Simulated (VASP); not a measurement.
# Pt2W (Immm) in VASP: notebook, part 2 of 2

VASP 6.6.1. Earlier steps stand in the parts before.

### Step 3. Single point, PBEsol

Contents of INCAR:

```
SYSTEM = Pt2W
PREC = Accurate
ENCUT = 520
EDIFF = 1E-6
ISMEAR = 0
SIGMA = 0.1
LREAL = .FALSE.
LASPH = .TRUE.
NELM = 100
ALGO = Normal
ISIF = 2
LWAVE = .FALSE.
LCHARG = .FALSE.
GGA = PS
NBANDS = 24
```

Contents of KPOINTS:

```
Automatic mesh
0
G
  18 18 18
  0 0 0
```

Contents of POSCAR:

```
Pt2W
1.0
   -1.3793311790      1.9706177018      4.1296120558
    1.3793311790     -1.9706177018      4.1296120558
    1.3793311790      1.9706177018     -4.1296120558
Pt W
2 1
Direct
    0.6632329697      0.6632329697      0.0000000000
    0.3367670303      0.3367670303      0.0000000000
    0.0000000000      0.0000000000      0.0000000000
```

Potentials or basis: VASP PAW PBE potentials, release 64 (Pt, W_sv).

The run is started by

```sh
$ cat potpaw_PBE.64/Pt/POTCAR potpaw_PBE.64/W_sv/POTCAR > POTCAR
$ mpirun -np 1 vasp_std > vasp.out
```

OUTCAR:

```text
SYSTEM = Pt2W
   PREC = Accurate
   ENCUT = 520
   EDIFF = 1E-6
   ISMEAR = 0
   LREAL = .FALSE.
   LASPH = .TRUE.
   NELM = 100
   ISIF = 2
   GGA = PS

 ion  position               nearest neighbor table
   1  0.663  0.663  0.000-   2 2.70   3 2.76   3 2.76   3 2.76   3 2.76   3 2.78   2 2.80   2 2.80
                             2 2.80   2 2.80
   2  0.337  0.337  0.000-   1 2.70   3 2.76   3 2.76   3 2.76   3 2.76   3 2.78   1 2.80   1 2.80
                             1 2.80   1 2.80
   3  0.000  0.000  0.000-   1 2.76   2 2.76   1 2.76   2 2.76   1 2.76   2 2.76   2 2.76   1 2.76
                             1 2.78   2 2.78

  LATTYP: Found a body centered orthorhombic cell.
 ALAT       =     2.7586623580
 B/A-ratio  =     1.4286762540
 C/A-ratio  =     2.9939235179

  Lattice vectors:

 A1 = (  -1.3793311790,   1.9706177018,   4.1296120558)
 A2 = (   1.3793311790,  -1.9706177018,   4.1296120558)
 A3 = (   1.3793311790,   1.9706177018,  -4.1296120558)

Analysis of symmetry for initial positions (statically):
=====================================================================
 Subroutine PRICEL returns:
 Original cell was already a primitive cell.

 Routine SETGRP: Setting up the symmetry group for a
 body centered orthorhombic supercell.

 Subroutine GETGRP returns: Found  8 space group operations
 (whereof  8 operations were pure point group operations)
 out of a pool of  8 trial point group operations.

The static configuration has the point symmetry D_2h.

Analysis of symmetry for dynamics (positions and initial velocities):
=====================================================================
 Subroutine PRICEL returns:
 Original cell was already a primitive cell.

 Routine SETGRP: Setting up the symmetry group for a
 body centered orthorhombic supercell.

 Subroutine GETGRP returns: Found  8 space group operations
 (whereof  8 operations were pure point group operations)
 out of a pool of  8 trial point group operations.

The dynamic configuration has the point symmetry D_2h.

 Subroutine INISYM returns: Found  8 space group operations
 (whereof  8 operations are pure point group operations),
 and found     1 'primitive' translations

----------------------------------------------------------------------------------------

                                     Primitive cell

  volume of cell :      44.8994

  direct lattice vectors                    reciprocal lattice vectors
    -1.379331179  1.970617702  4.129612056     0.000000000  0.253727549  0.121076748
     1.379331179 -1.970617702  4.129612056     0.362494525  0.000000000  0.121076748
     1.379331179  1.970617702 -4.129612056     0.362494525  0.253727549  0.000000000

  length of vectors
     4.779077773  4.779077773  4.779077773     0.281135640  0.382180402  0.442470281

  position of ions in fractional coordinates (direct lattice)
     0.663232970  0.663232970  0.000000000
     0.336767030  0.336767030  0.000000000
     0.000000000  0.000000000  0.000000000

  ion indices of the primitive-cell ions
   primitive index   ion index
                 1           1
                 2           2
                 3           3

----------------------------------------------------------------------------------------

 KPOINTS: Automatic mesh

Automatic generation of k-mesh.
 Grid dimensions read from file:
 generate k-points for:   18   18   18

 Generating k-lattice:

  Cartesian coordinates                     Fractional coordinates (reciprocal lattice)
     0.000000000  0.014095975  0.006726486     0.055555556  0.000000000  0.000000000
     0.020138585  0.000000000  0.006726486     0.000000000  0.055555556 -0.000000000
     0.020138585  0.014095975  0.000000000     0.000000000 -0.000000000  0.055555556

  Length of vectors
     0.015618647  0.021232245  0.024581682

  Shift w.r.t. Gamma in fractional coordinates (k-lattice)
     0.000000000  0.000000000  0.000000000

 Subroutine IBZKPT returns following result:
 ===========================================

 Found    865 irreducible k-points:

 Following reciprocal coordinates:
            Coordinates               Weight
  0.000000  0.000000  0.000000      1.000000
  0.055556 -0.000000  0.000000      4.000000
  0.111111 -0.000000  0.000000      4.000000
  0.166667 -0.000000  0.000000      4.000000
  0.222222 -0.000000  0.000000      4.000000
  0.277778  0.000000  0.000000      4.000000
[... 16 lines left out ...]
 -0.333333  0.055556 -0.000000      8.000000
 -0.277778  0.055556  0.000000      8.000000
 [... further k-points ...]
   k-points           NKPTS =    865   k-points in BZ     NKDIM =    865   number of bands    NBANDS=     24
   number of dos      NEDOS =    301   number of ions     NIONS =      3
   total plane-waves  NPLWV =  46656
   dimension x,y,z NGX =    36 NGY =   36 NGZ =   36
   dimension x,y,z NGXF=    72 NGYF=   72 NGZF=   72
   ions per type =               2   1
   NGX,Y,Z   is equivalent  to a cutoff of  12.52, 12.52, 12.52 a.u.
   NGXF,Y,Z  is equivalent  to a cutoff of  25.05, 25.05, 25.05 a.u.
 SYSTEM =  Pt2W
   PREC   = accura    normal or accurate (medium, high low for compatibility)
   ISTART =      0    job   : 0-new  1-cont  2-samecut
   ICHARG =      2    charge: 1-file 2-atom 10-const
   ISPIN  =      1    spin polarized calculation?
   LNONCOLLINEAR =      F non collinear calculations
   LSORBIT =      F    spin-orbit coupling
   LASPH  =      T    aspherical Exc in radial PAW
   ENCUT  =  520.0 eV  38.22 Ry    6.18 a.u.   8.89  8.89  8.89*2*pi/ulx,y,z
   NELM   =    100;   NELMIN=  2; NELMDL= -5     # of ELM steps
   EDIFF  = 0.1E-05   stopping-criterion for ELM
   LREAL  =      F    real-space projection
   EDIFFG = 0.1E-04   stopping-criterion for IOM
   NSW    =      0    number of steps for IOM
   IBRION =     -1    ionic relax: 0-MD 1-quasi-New 2-CG
   NFREE  =      0    steps in history (QN), initial steepest desc. (CG)
   ISIF   =      2    stress and relaxation
   ISYM   =      2    0-nonsym 1-usesym 2-fastsym
   POTIM  = 0.5000    time-step for ionic-motion
   TEBEG  =    0.0;   TEEND  =   0.0 temperature during run
   PSTRESS=    0.0 pullay stress
   NELECT =      34.0000    total number of electrons
   NUPDOWN=      -1.0000    fix difference up-down
   EMIN   =  10.00;   EMAX   =-10.00  energy-range for DOS
   EFERMI =   0.00;   METHOD = LEGACY
   ISMEAR =     0;   SIGMA  =   0.10  broadening in eV -4-tet -1-fermi 0-gaus
   EFERMI_NEDOS =   21; number of points for ismear=-14 and -15
   IALGO  =     38    algorithm
   IMIX   =      4    mixing-type and parameters
     AMIX     =   0.40;   BMIX     =  1.00
     AMIX_MAG =   1.60;   BMIX_MAG =  1.00
  volume/ion in A,a.u.               =      14.97       101.00
  Fermi-wavevector in a.u.,A,eV,Ry     =   1.492180  2.819810 30.294729  2.226600
  Thomas-Fermi vector in A             =   2.604740
   LORBIT       =      0    0 simple, 1 ext, 2 COOP (PROOUT), +10 PAW based schemes
   GGA     = PS    functional components
   LHFCALC =     F    Hartree Fock is set to
   AEXX    =    0.0000 exact exchange contribution
   IVDW    =     0    specifies the selected vdW correction
   LEPSILON=     F    determine dielectric tensor
   LRPA    =     F    only Hartree local field effects (RPA)
 non-spin polarized calculation
 Gauss-broadening in eV      SIGMA  =   0.10
  energy-cutoff  :      520.00
  volume of cell :       44.90
 maximum number of plane-waves:      1235
   NGX = 17   NGY = 17   NGZ = 17

 number of electron      33.9999999 magnetization

 Free energy of the ion-electron system (eV)
  ---------------------------------------------------
  ext. energy  EPLUGINS =         0.00000000
  ---------------------------------------------------
  free energy    TOTEN  =       -28.85604854 eV

  energy without entropy =      -28.84811424  energy(sigma->0) =      -28.85208139

 E-fermi :  11.9799     XC(G=0): -13.8253

 val. band max:       11.9795157399   @ k =   0.1667   0.5000   0.1111
 cond. band min:      11.9803934650   @ k =   0.3333   0.3333   0.1111
 fundamental gap:      0.0008777251
 Fermi energy:        11.9799334223

 k-point     1 :       0.0000    0.0000    0.0000
  band No.  band energies     occupation
      1     -62.6228      2.00000
      2     -26.8976      2.00000
      3     -26.8397      2.00000
      4     -26.2850      2.00000
      5       1.2630      2.00000
      6       5.5248      2.00000
[... 16 lines left out ...]
     23      20.9461      0.00000
     24      21.3402      0.00000
[... 598 lines left out ...]
      2     -26.8930      2.00000
      3     -26.8492      2.00000
      4     -26.3112      2.00000
      5       2.5239      2.00000
      6       5.0663      2.00000
[... 16 lines left out ...]
     23      18.7957      0.00000
     24      20.3091      0.00000

 [... further k-points ...]
[... 5 lines left out ...]
  --------------------------------------------------------------------------------------
  -------------------------------------------------------------------------------------
  Total        0.0192000      0.0232948      0.0125012     -0.0000000      0.0000000      0.0000000
  in kB        0.6851279      0.8312472      0.4460910     -0.0000000      0.0000000      0.0000000
  external PRESSURE =       0.6541554 kB  Pullay stress =       0.0000000 kB

 VOLUME and BASIS-vectors are now :
 -----------------------------------------------------------------------------
  energy-cutoff  :      520.00
  volume of cell :       44.90
      direct lattice vectors                 reciprocal lattice vectors
    -1.379331179  1.970617702  4.129612056     0.000000000  0.253727549  0.121076748
     1.379331179 -1.970617702  4.129612056     0.362494525  0.000000000  0.121076748
     1.379331179  1.970617702 -4.129612056     0.362494525  0.253727549  0.000000000

 POSITION                                       TOTAL-FORCE (eV/Angst)
 -----------------------------------------------------------------------------------
      0.00000      0.00000      5.47779         0.000000     -0.000000      0.009157
      0.00000      0.00000      2.78143        -0.000000      0.000000     -0.009157
      0.00000      0.00000      0.00000        -0.000000     -0.000000     -0.000000
 -----------------------------------------------------------------------------------
    total drift:                                0.000000      0.000000     -0.000000

  FREE ENERGIE OF THE ION-ELECTRON SYSTEM (eV)
  ---------------------------------------------------
  free  energy   TOTEN  =       -28.8560485353 eV

  energy  without entropy=      -28.8481142412  energy(sigma->0) =      -28.85208139
```

OSZICAR:

```text
N       E                     dE             d eps       ncg     rms          rms(c)
DAV:   1     0.263785433549E+03    0.26379E+03   -0.17385E+04 41528   0.150E+03
DAV:   2    -0.220721168098E+02   -0.28586E+03   -0.27237E+03 47856   0.395E+02
DAV:   3    -0.306598124457E+02   -0.85877E+01   -0.84510E+01 47520   0.673E+01
DAV:   4    -0.307333096543E+02   -0.73497E-01   -0.73483E-01 47136   0.640E+00
DAV:   5    -0.307343373019E+02   -0.10276E-02   -0.10276E-02 48744   0.769E-01    0.270E+01
DAV:   6    -0.292441260955E+02    0.14902E+01   -0.29898E+00 45296   0.138E+01    0.120E+01
DAV:   7    -0.291490032623E+02    0.95123E-01   -0.16784E+00 43648   0.110E+01    0.409E+00
DAV:   8    -0.288650629860E+02    0.28394E+00   -0.62051E-01 43664   0.698E+00    0.208E+00
DAV:   9    -0.288585694390E+02    0.64935E-02   -0.29817E-02 46320   0.137E+00    0.942E-01
DAV:  10    -0.288560527303E+02    0.25167E-02   -0.27360E-03 47928   0.423E-01    0.874E-02
DAV:  11    -0.288560534101E+02   -0.67986E-06   -0.76095E-05 46464   0.700E-02    0.617E-02
DAV:  12    -0.288560486850E+02    0.47252E-05   -0.73263E-06 47648   0.209E-02    0.103E-02
DAV:  13    -0.288560485353E+02    0.14966E-06   -0.53987E-07 24984   0.524E-03
   1 F= -.28856049E+02 E0= -.28852081E+02  d E =-.793429E-02
```

It took 6.3 min on 1 thread of Intel Xeon 6975P-C (Granite Rapids), shared host; peak memory 0.92 GiB.

Results:

- Free energy: -28.8560 eV
- Pressure: 0.1 GPa
- Largest force: 0.009 eV/Å
- Band gap on the k mesh: none (metal or under the smearing width)

Forces on the atoms (eV/Å):
```
Pt   0.000  0.000  0.009
Pt   0.000  0.000 -0.009
W    0.000  0.000  0.000
```

Caveat: the PAW data sets were made with another functional, which shifts forces and pressure a little. Spin-orbit coupling is left out, which matters for the levels of Pt, W.

### Step 4. Single point, PBEsol

This run uses another cell than the first one, of 15.22 Å³/atom, 1.017 times its volume.

Contents of INCAR:

```
PREC = Accurate
ENCUT = 520
EDIFF = 1E-6
ISMEAR = 0
SIGMA = 0.1
LREAL = False
LASPH = True
NELM = 100
ALGO = Normal
ISIF = 2
LWAVE = False
LCHARG = False
GGA = PS
NBANDS = 24
```

Contents of KPOINTS:

```
regular mesh
0
Gamma
  8 8 8
```

Contents of POSCAR:

```
Pt2W
1.0
   -1.3863662500      1.9822029900      4.1532628050
    1.3863662500     -1.9822029900      4.1532628050
    1.3863662500      1.9822029900     -4.1532628050
Pt W
2 1
Direct
    0.6632247000      0.6632247000      0.0000000000
    0.3367753000      0.3367753000      0.0000000000
    0.0000000000      0.0000000000      0.0000000000
```

The run is started by

```sh
$ cat potpaw_PBE.64/Pt/POTCAR potpaw_PBE.64/W_sv/POTCAR > POTCAR
$ mpirun -np 1 vasp_std > vasp.out
```

Run time: 45 s. Hardware: 1 thread of Intel Xeon 6975P-C (Granite Rapids), shared host; peak memory 0.26 GiB.

The run converged. Its results:

- Free energy: -28.8400 eV
- Pressure: -5.2 GPa
- Largest force: 0.064 eV/Å
- Band gap on the k mesh: none (metal or under the smearing width)

Forces in eV/Å, atoms in the order of the input:
```
Pt   0.000  0.000 -0.064
Pt   0.000  0.000  0.064
W    0.000  0.000  0.000
```

Stress tensor (GPa, compression positive):
```
-4.47  0.00  0.00
 0.00 -5.76  0.00
 0.00  0.00 -5.23
```

Levels at points of the mesh, in eV from the Fermi level:
| k point | band 13 | band 14 | band 15 | band 16 | band 17 | band 18 | band 19 | band 20 | band 21 | band 22 |
| --- | --- | --- | --- | --- | --- | --- | --- | --- | --- | --- |
| (0.00, 0.00, 0.00) | -3.14 | -2.51 | -2.20 | -2.14 | -1.31 | -0.82 | 1.45 | 2.54 | 3.90 | 6.06 |
| (0.50, 0.00, 0.00) | -3.13 | -2.38 | -2.22 | -1.68 | -1.11 | -0.67 | 0.88 | 1.61 | 2.22 | 2.63 |
| (0.00, 0.50, 0.00) | -2.12 | -1.69 | 0.13 | 0.42 | 0.76 | 1.53 | 1.65 | 1.84 | 2.39 | 5.78 |
| (0.50, 0.50, 0.00) | -2.74 | -2.70 | -0.68 | -0.67 | -0.45 | 0.62 | 1.21 | 3.11 | 4.83 | 6.10 |
| (0.50, 0.50, 0.50) | -3.11 | -2.24 | -2.05 | -1.85 | -1.01 | 1.49 | 1.80 | 1.83 | 2.33 | 2.86 |

Caveat: the PAW data sets were made with another functional, which shifts forces and pressure a little. Spin-orbit coupling is left out, which matters for the levels of Pt, W.

### Step 5. Single point, PBEsol (biaxial strain in the a-b plane, c and atoms relaxed: -1.5 %)

Contents of INCAR:

```
SYSTEM = Pt2W
ALGO = Normal
EDIFF = 1E-6
ENCUT = 520
GGA = PS
ISIF = 2
ISMEAR = 0
LASPH = .TRUE.
LCHARG = .TRUE.
LELF = .TRUE.
LREAL = .FALSE.
LVHAR = .TRUE.
LWAVE = .FALSE.
NBANDS = 43
NELM = 100
PREC = Accurate
SIGMA = 0.1
```

Contents of KPOINTS:

```
k-points
0
G
  12 10 6
  0 0 0
```

Contents of POSCAR:

```
Pt2W
1.0
    2.7172824226      0.0000000000      0.0000000000
    0.0000000000      3.8821168726      0.0000000000
    0.0000000000      0.0000000000      8.3521401527
Pt W
4 2
Direct
    0.0000000000      0.0000000000      0.6626909621
    0.5000000000      0.5000000000      0.8373090379
    0.5000000000      0.5000000000      0.1626909621
    0.0000000000      0.0000000000      0.3373090379
    0.0000000000      0.0000000000      0.0000000000
    0.5000000000      0.5000000000      0.5000000000
```

The run is started by

```sh
$ cat potpaw_PBE.64/Pt/POTCAR potpaw_PBE.64/W_sv/POTCAR > POTCAR
$ mpirun -np 1 vasp_std > vasp.out
```

Run time: 3.6 min. Hardware: 1 thread of Intel Xeon 6975P-C (Granite Rapids), shared host; peak memory 0.57 GiB.

The run converged. Its results:

```yaml
Free_energy: -57.6299 eV
Pressure: 6.9 GPa
Largest_force: 0.022 eV/Å
Band_gap_on_the_k_mesh: none (metal or under the smearing width)
```

Forces on the atoms (eV/Å):
```
Pt   0.000  0.000  0.022
Pt   0.000  0.000 -0.022
Pt   0.000  0.000  0.022
Pt   0.000  0.000 -0.022
W    0.000  0.000  0.000
W    0.000  0.000  0.000
```

Stress tensor (GPa, compression positive):
```
12.31  0.00  0.00
 0.00  8.16  0.00
 0.00  0.00  0.12
```

Levels at points of the mesh, in eV from the Fermi level:
```
           k point  band 32  band 33  band 34  band 35  band 36  band 37
(0.00, 0.00, 0.00)    -1.88    -1.38    -1.07    -0.79     1.57     1.67
(0.50, 0.00, 0.00)     0.47     0.79     0.79     0.95     0.95     2.08
(0.00, 0.50, 0.00)    -2.21    -2.14    -2.14    -1.16    -1.16     1.29
(0.50, 0.50, 0.00)    -0.63    -0.44    -0.44     0.72     0.72     1.22
(0.00, 0.00, 0.50)    -1.79    -1.11    -1.11    -0.94    -0.94     1.94
(0.50, 0.00, 0.50)     0.58     0.75     0.75     1.53     1.53     1.60
(0.00, 0.50, 0.50)    -1.83    -1.14    -1.14    -0.86    -0.86     0.78
(0.50, 0.50, 0.50)    -1.51     0.15     0.15     1.03     1.03     3.25
```

Caveat: the PAW data sets were made with another functional, which shifts forces and pressure a little. The run has no spin-orbit coupling, so splittings on Pt, W are missing.

### Step 6. Overview

```tsv
cell	k mesh	gap on the mesh (eV)	pressure (GPa)	largest force (eV/Å)
biaxial strain in the a-b plane, c and atoms relaxed: -1.5 %	12 × 10 × 6	none	6.9	0.02
Immm, 14.97 Å³/atom	18 × 18 × 18	none	0.1	0.01
Immm, 15.22 Å³/atom	8 × 8 × 8	none	-5.2	0.06
```

Alike in all rows: task single point; level PBEsol; potentials or basis VASP PAW PBE potentials, release 64 (Pt, W_sv); no spin polarisation; cutoff (eV) 520; smearing gaussian 0.1 eV.

Caveats: the PAW data sets were made with another functional, which shifts forces and pressure a little.

Total energies depend on the potentials used, so only differences within one code and one set of settings carry meaning.
